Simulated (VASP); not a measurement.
# MoPd (P-6m2) in VASP: a series of runs

The runs below take MoPd through single point, with PBEsol.

Everything below comes from runs of VASP 6.6.1. Logs are shortened: lines on timing, memory, paths and dates and some standing lists are left out, and cuts for length are marked.

### Step 1. The cell of the first run

Symmetry: P-6m2, No. 187, hexagonal system. The conventional cell has a = 2.747 Å, b = 2.747 Å, c = 4.489 Å, α = 90.00°, β = 90.00°, γ = 120.00°. Within 3.6 Å of Mo (site symmetry -6m2) lie 6 Mo at 2.75 Å and 6 Pd at 2.75 Å. Pd (site symmetry -6m2) has 6 Pd at 2.75 Å and 6 Mo at 2.75 Å within 3.6 Å.

### Step 2. Single point, PBEsol

INCAR reads:

```
SYSTEM = MoPd
PREC = Accurate
ENCUT = 520
EDIFF = 1E-7
ISMEAR = -1
SIGMA = 0.05
LREAL = .FALSE.
LASPH = .TRUE.
NELM = 80
ALGO = Normal
ISIF = 2
LWAVE = .FALSE.
LCHARG = .FALSE.
GGA = PS
NBANDS = 19
```

KPOINTS reads:

```
regular mesh
0
G
  12 12 6
  0 0 0
```

POSCAR reads:

```
MoPd
1.0
    2.7465327592      0.0000000000      0.0000000000
   -1.3732663796      2.3785671410      0.0000000000
    0.0000000000      0.0000000000      4.4889599266
Mo Pd
1 1
Direct
    0.6666666667      0.3333333333      0.5000000000
    0.3333333333      0.6666666667      0.0000000000
```

Potentials or basis: VASP PAW PBE potentials, release 64 (Mo_sv, Pd).

Started as:

```sh
$ cat potpaw_PBE.64/Mo_sv/POTCAR potpaw_PBE.64/Pd/POTCAR > POTCAR
$ mpirun -np 1 vasp_std > vasp.out
```

OUTCAR:

```text
SYSTEM = MoPd
   PREC = Accurate
   ENCUT = 520
   EDIFF = 1E-7
   ISMEAR = -1
   LREAL = .FALSE.
   LASPH = .TRUE.
   NELM = 80
   ISIF = 2
   GGA = PS

 ion  position               nearest neighbor table
   1  0.667  0.333  0.500-   2 2.75   2 2.75   2 2.75   2 2.75   2 2.75   2 2.75
   2  0.333  0.667  0.000-   1 2.75   1 2.75   1 2.75   1 2.75   1 2.75   1 2.75

  LATTYP: Found a hexagonal cell.
 ALAT       =     2.7465327592
 C/A-ratio  =     1.6344097523

  Lattice vectors:

 A1 = (   2.7465327592,   0.0000000000,   0.0000000000)
 A2 = (  -1.3732663796,   2.3785671410,   0.0000000000)
 A3 = (   0.0000000000,   0.0000000000,   4.4889599266)

Analysis of symmetry for initial positions (statically):
=====================================================================
 Subroutine PRICEL returns:
 Original cell was already a primitive cell.

 Routine SETGRP: Setting up the symmetry group for a
 hexagonal supercell.

 Subroutine GETGRP returns: Found 12 space group operations
 (whereof 12 operations were pure point group operations)
 out of a pool of 24 trial point group operations.

The static configuration has the point symmetry D_3h.

Analysis of symmetry for dynamics (positions and initial velocities):
=====================================================================
 Subroutine PRICEL returns:
 Original cell was already a primitive cell.

 Routine SETGRP: Setting up the symmetry group for a
 hexagonal supercell.

 Subroutine GETGRP returns: Found 12 space group operations
 (whereof 12 operations were pure point group operations)
 out of a pool of 24 trial point group operations.

The dynamic configuration has the point symmetry D_3h.

 Subroutine INISYM returns: Found 12 space group operations
 (whereof 12 operations are pure point group operations),
 and found     1 'primitive' translations

----------------------------------------------------------------------------------------

                                     Primitive cell

  volume of cell :      29.3255

  direct lattice vectors                    reciprocal lattice vectors
     2.746532759  0.000000000  0.000000000     0.364095421  0.210210589  0.000000000
    -1.373266380  2.378567141  0.000000000     0.000000000  0.420421178  0.000000000
     0.000000000  0.000000000  4.488959927     0.000000000  0.000000000  0.222768752

  length of vectors
     2.746532759  2.746532759  4.488959927     0.420421178  0.420421178  0.222768752

  position of ions in fractional coordinates (direct lattice)
     0.666666667  0.333333333  0.500000000
     0.333333333  0.666666667  0.000000000

  ion indices of the primitive-cell ions
   primitive index   ion index
                 1           1
                 2           2

----------------------------------------------------------------------------------------

 KPOINTS: regular mesh

Automatic generation of k-mesh.
 Grid dimensions read from file:
 generate k-points for:   12   12    6

 Generating k-lattice:

  Cartesian coordinates                     Fractional coordinates (reciprocal lattice)
     0.030341285  0.017517549  0.000000000     0.083333333  0.000000000  0.000000000
     0.000000000  0.035035098  0.000000000     0.000000000  0.083333333  0.000000000
     0.000000000  0.000000000  0.037128125     0.000000000  0.000000000  0.166666667

  Length of vectors
     0.035035098  0.035035098  0.037128125

  Shift w.r.t. Gamma in fractional coordinates (k-lattice)
     0.000000000  0.000000000  0.000000000

 Subroutine IBZKPT returns following result:
 ===========================================

 Found     76 irreducible k-points:

 Following reciprocal coordinates:
            Coordinates               Weight
  0.000000  0.000000  0.000000      1.000000
  0.083333  0.000000  0.000000      6.000000
  0.166667 -0.000000  0.000000      6.000000
  0.250000  0.000000  0.000000      6.000000
  0.333333 -0.000000  0.000000      6.000000
  0.416667 -0.000000  0.000000      6.000000
[... 16 lines left out ...]
  0.250000  0.000000  0.166667     12.000000
  0.333333 -0.000000  0.166667     12.000000
 [... further k-points ...]
   k-points           NKPTS =     76   k-points in BZ     NKDIM =     76   number of bands    NBANDS=     19
   number of dos      NEDOS =    301   number of ions     NIONS =      2
   total plane-waves  NPLWV =  14400
   dimension x,y,z NGX =    20 NGY =   20 NGZ =   36
   dimension x,y,z NGXF=    40 NGYF=   40 NGZF=   72
   ions per type =               1   1
   NGX,Y,Z   is equivalent  to a cutoff of  12.11, 12.11, 13.33 a.u.
   NGXF,Y,Z  is equivalent  to a cutoff of  24.21, 24.21, 26.66 a.u.
 SYSTEM =  MoPd
   PREC   = accura    normal or accurate (medium, high low for compatibility)
   ISTART =      0    job   : 0-new  1-cont  2-samecut
   ICHARG =      2    charge: 1-file 2-atom 10-const
   ISPIN  =      1    spin polarized calculation?
   LNONCOLLINEAR =      F non collinear calculations
   LSORBIT =      F    spin-orbit coupling
   LASPH  =      T    aspherical Exc in radial PAW
   ENCUT  =  520.0 eV  38.22 Ry    6.18 a.u.   5.11  5.11  8.35*2*pi/ulx,y,z
   NELM   =     80;   NELMIN=  2; NELMDL= -5     # of ELM steps
   EDIFF  = 0.1E-06   stopping-criterion for ELM
   LREAL  =      F    real-space projection
   EDIFFG = 0.1E-05   stopping-criterion for IOM
   NSW    =      0    number of steps for IOM
   IBRION =     -1    ionic relax: 0-MD 1-quasi-New 2-CG
   NFREE  =      0    steps in history (QN), initial steepest desc. (CG)
   ISIF   =      2    stress and relaxation
   ISYM   =      2    0-nonsym 1-usesym 2-fastsym
   POTIM  = 0.5000    time-step for ionic-motion
   TEBEG  =    0.0;   TEEND  =   0.0 temperature during run
   PSTRESS=    0.0 pullay stress
   NELECT =      24.0000    total number of electrons
   NUPDOWN=      -1.0000    fix difference up-down
   EMIN   =  10.00;   EMAX   =-10.00  energy-range for DOS
   EFERMI =   0.00;   METHOD = LEGACY
   ISMEAR =    -1;   SIGMA  =   0.05  broadening in eV -4-tet -1-fermi 0-gaus
   EFERMI_NEDOS =   21; number of points for ismear=-14 and -15
   IALGO  =     38    algorithm
   IMIX   =      4    mixing-type and parameters
     AMIX     =   0.40;   BMIX     =  1.00
     AMIX_MAG =   1.60;   BMIX_MAG =  1.00
  volume/ion in A,a.u.               =      14.66        98.95
  Fermi-wavevector in a.u.,A,eV,Ry     =   1.531311  2.893757 31.904464  2.344912
  Thomas-Fermi vector in A             =   2.638673
   LORBIT       =      0    0 simple, 1 ext, 2 COOP (PROOUT), +10 PAW based schemes
   GGA     = PS    functional components
   LHFCALC =     F    Hartree Fock is set to
   AEXX    =    0.0000 exact exchange contribution
   IVDW    =     0    specifies the selected vdW correction
   LEPSILON=     F    determine dielectric tensor
   LRPA    =     F    only Hartree local field effects (RPA)
 non-spin polarized calculation
  energy-cutoff  :      520.00
  volume of cell :       29.33
 maximum number of plane-waves:       803
   NGX = 11   NGY = 11   NGZ = 17

 number of electron      24.0000001 magnetization

 Free energy of the ion-electron system (eV)
  ---------------------------------------------------
  ext. energy  EPLUGINS =         0.00000000
  ---------------------------------------------------
  free energy    TOTEN  =       -17.70714285 eV

  energy without entropy =      -17.69075929  energy(sigma->0) =      -17.69895107

 E-fermi :  11.9869     XC(G=0): -13.6779

 val. band max:       11.9805730469   @ k =   0.3333  -0.0000   0.5000
 cond. band min:      12.0010497179   @ k =   0.2500   0.1667   0.1667
 fundamental gap:      0.0204766710
 Fermi energy:        11.9869468630

 k-point     1 :       0.0000    0.0000    0.0000
  band No.  band energies     occupation
      1     -48.9949      2.00000
      2     -23.2170      2.00000
      3     -22.3340      2.00000
      4     -22.3340      2.00000
      5       4.1527      2.00000
      6       5.9903      2.00000
[... 11 lines left out ...]
     18      26.0085      0.00000
     19      28.3798      0.00000

 k-point     2 :       0.0833    0.0000    0.0000
  band No.  band energies     occupation
      1     -48.9810      2.00000
      2     -23.2042      2.00000
      3     -22.4265      2.00000
      4     -22.3548      2.00000
      5       4.3955      2.00000
      6       6.1649      2.00000
[... 11 lines left out ...]
     18      26.5408      0.00000
     19      28.7013      0.00000

 k-point     3 :       0.1667   -0.0000    0.0000
  band No.  band energies     occupation
      1     -48.9428      2.00000
      2     -23.1690      2.00000
      3     -22.6747      2.00000
      4     -22.4111      2.00000
      5       5.0617      2.00000
      6       6.5642      2.00000
[... 11 lines left out ...]
     18      27.2654      0.00000
     19      29.1005      0.00000

 k-point     4 :       0.2500    0.0000    0.0000
  band No.  band energies     occupation
      1     -48.8902      2.00000
      2     -23.1206      2.00000
      3     -23.0041      2.00000
      4     -22.4871      2.00000
      5       5.9014      2.00000
      6       6.7828      2.00000
[... 11 lines left out ...]
     18      25.1873      0.00000
     19      27.8390      0.00000

 k-point     5 :       0.3333   -0.0000    0.0000
  band No.  band energies     occupation
      1     -48.8371      2.00000
      2     -23.3234      2.00000
      3     -23.0717      2.00000
      4     -22.5621      2.00000
      5       6.2594      2.00000
      6       6.8164      2.00000
[... 11 lines left out ...]
     18      22.6266      0.00000
     19      26.4939      0.00000
[... 334 lines left out ...]
      2     -23.2096      2.00000
      3     -22.4264      2.00000
      4     -22.3549      2.00000
      5       4.6629      2.00000
      6       6.2491      2.00000
[... 11 lines left out ...]
     18      26.2417      0.00000
     19      28.6020      0.00000

 k-point    22 :       0.1667   -0.0000    0.1667
  band No.  band energies     occupation
      1     -48.9425      2.00000
      2     -23.1733      2.00000
      3     -22.6743      2.00000
      4     -22.4113      2.00000
      5       5.2898      2.00000
      6       6.6595      2.00000
[... 11 lines left out ...]
     18      27.1348      0.00000
     19      28.6402      0.00000

 k-point    23 :       0.2500    0.0000    0.1667
  band No.  band energies     occupation
      1     -48.8901      2.00000
      2     -23.1233      2.00000
      3     -23.0032      2.00000
      4     -22.4874      2.00000
      5       5.9986      2.00000
      6       6.8787      2.00000
[... 11 lines left out ...]
     18      25.4959      0.00000
     19      27.8935      0.00000

 k-point    24 :       0.3333   -0.0000    0.1667
  band No.  band energies     occupation
      1     -48.8370      2.00000
      2     -23.3223      2.00000
      3     -23.0727      2.00000
      4     -22.5624      2.00000
      5       6.1929      2.00000
      6       6.6870      2.00000
[... 11 lines left out ...]
     18      23.7435      0.00000
     19      26.8555      0.00000

 [... further k-points ...]
[... 5 lines left out ...]
  --------------------------------------------------------------------------------------
  -------------------------------------------------------------------------------------
  Total        0.0914588      0.0914588      0.6759663      0.0000000      0.0000000      0.0000000
  in kB        4.9967786      4.9967786     36.9308852      0.0000000      0.0000000      0.0000000
  external PRESSURE =      15.6414808 kB  Pullay stress =       0.0000000 kB

 VOLUME and BASIS-vectors are now :
 -----------------------------------------------------------------------------
  energy-cutoff  :      520.00
  volume of cell :       29.33
      direct lattice vectors                 reciprocal lattice vectors
     2.746532759  0.000000000  0.000000000     0.364095421  0.210210589  0.000000000
    -1.373266380  2.378567141  0.000000000     0.000000000  0.420421178  0.000000000
     0.000000000  0.000000000  4.488959927     0.000000000  0.000000000  0.222768752

 POSITION                                       TOTAL-FORCE (eV/Angst)
 -----------------------------------------------------------------------------------
      1.37327      0.79286      2.24448        -0.000000     -0.000000      0.000000
     -0.00000      1.58571      0.00000         0.000000      0.000000      0.000000
 -----------------------------------------------------------------------------------
    total drift:                               -0.000000      0.000000      0.000000

  FREE ENERGIE OF THE ION-ELECTRON SYSTEM (eV)
  ---------------------------------------------------
  free  energy   TOTEN  =       -17.7071428530 eV

  energy  without entropy=      -17.6907592889  energy(sigma->0) =      -17.69895107
```

Wall time 26 s (1 thread of Intel Xeon 6975P-C, shared host); peak memory 0.17 GiB.

Results:

| Quantity | Value |
| --- | --- |
| Free energy | -17.7071 eV |
| Pressure | 1.6 GPa |
| Band gap on the k mesh | zero (band 12 reaches 13.20 eV, above the bottom of band 13 at 10.92 eV) |

Stress tensor (GPa, compression positive):
```
0.50 0.00 0.00
0.00 0.50 0.00
0.00 0.00 3.69
```

Levels at points of the mesh, in eV from the Fermi level:
| k point | band 9 | band 10 | band 11 | band 12 | band 13 | band 14 | band 15 | band 16 |
| --- | --- | --- | --- | --- | --- | --- | --- | --- |
| (0.00, 0.00, 0.00) | -2.65 | -2.40 | -2.40 | -0.64 | -0.64 | 0.68 | 2.37 | 2.37 |
| (0.50, 0.00, 0.00) | -2.41 | -2.18 | -1.24 | -0.80 | 2.26 | 3.18 | 4.41 | 6.56 |
| (0.00, 0.00, 0.50) | -3.59 | -2.63 | -2.63 | -2.03 | -0.07 | -0.07 | 2.33 | 2.33 |
| (0.50, 0.00, 0.50) | -2.73 | -0.82 | -0.78 | 0.88 | 1.38 | 2.30 | 3.79 | 4.43 |

Caveat: the PAW data sets were made with another functional, which shifts forces and pressure a little.

### Step 3. Single point, PBEsol

This run uses another cell than the first one, of 15.13 Å³/atom, 1.032 times its volume.

INCAR reads:

```
PREC     = Accurate       # precision mode
ENCUT    = 520            # plane-wave cutoff, eV
EDIFF    = 1E-6           # SCF threshold, eV
ISMEAR   = -1             # smearing method
SIGMA    = 0.05           # smearing width, eV
LREAL    = False          # projectors in reciprocal space
LASPH    = True           # aspherical terms in the spheres
NELM     = 80             # most SCF steps
ALGO     = Normal         # electronic algorithm
ISIF     = 2              # what is computed and relaxed
LWAVE    = False          # write WAVECAR
LCHARG   = False          # write CHGCAR
GGA      = PS             # functional
NBANDS   = 19             # bands
```

KPOINTS reads:

```
Automatic mesh
0
Gamma
  12 12 6
```

POSCAR reads:

```
MoPd
1.0
    2.7751445346      0.0000000000      0.0000000000
   -1.3875722673      2.4033456653      0.0000000000
    0.0000000000      0.0000000000      4.5357232913
Mo Pd
1 1
Direct
    0.6666666667      0.3333333333      0.5000000000
    0.3333333333      0.6666666667      0.0000000000
```

Potentials or basis: VASP PAW PBE potentials, release 64 (Mo_sv, Pd).

Started as:

```sh
$ cat potpaw_PBE.64/Mo_sv/POTCAR potpaw_PBE.64/Pd/POTCAR > POTCAR
$ mpirun -np 1 vasp_std > vasp.out
```

It took 28 s on 1 thread of Intel Xeon 6975P-C, shared host; peak memory 0.19 GiB.

It converged, with:

```yaml
Free_energy: -17.6943 eV
Pressure: -6.0 GPa
Band_gap_on_the_k_mesh: zero (band 12 reaches 12.64 eV, above the bottom of band 13 at 10.43 eV)
```

Stress tensor (GPa, compression positive):
```
-6.94  0.00  0.00
 0.00 -6.94  0.00
 0.00  0.00 -4.00
```

Levels at points of the mesh, in eV from the Fermi level:
| k point | band 8 | band 9 | band 10 | band 11 | band 12 | band 13 | band 14 | band 15 | band 16 | band 17 |
| --- | --- | --- | --- | --- | --- | --- | --- | --- | --- | --- |
| (0.00, 0.00, 0.00) | -3.33 | -2.54 | -2.30 | -2.30 | -0.60 | -0.60 | 0.67 | 2.28 | 2.28 | 8.85 |
| (0.50, 0.00, 0.00) | -3.21 | -2.33 | -2.08 | -1.17 | -0.78 | 2.16 | 3.03 | 4.23 | 6.35 | 9.77 |
| (0.00, 0.00, 0.50) | -3.43 | -3.43 | -2.52 | -2.52 | -1.92 | -0.06 | -0.06 | 2.24 | 2.24 | 12.91 |
| (0.50, 0.00, 0.50) | -3.78 | -2.62 | -0.81 | -0.74 | 0.87 | 1.33 | 2.27 | 3.63 | 4.24 | 8.48 |

Caveat: the PAW data sets were made with another functional, which shifts forces and pressure a little.
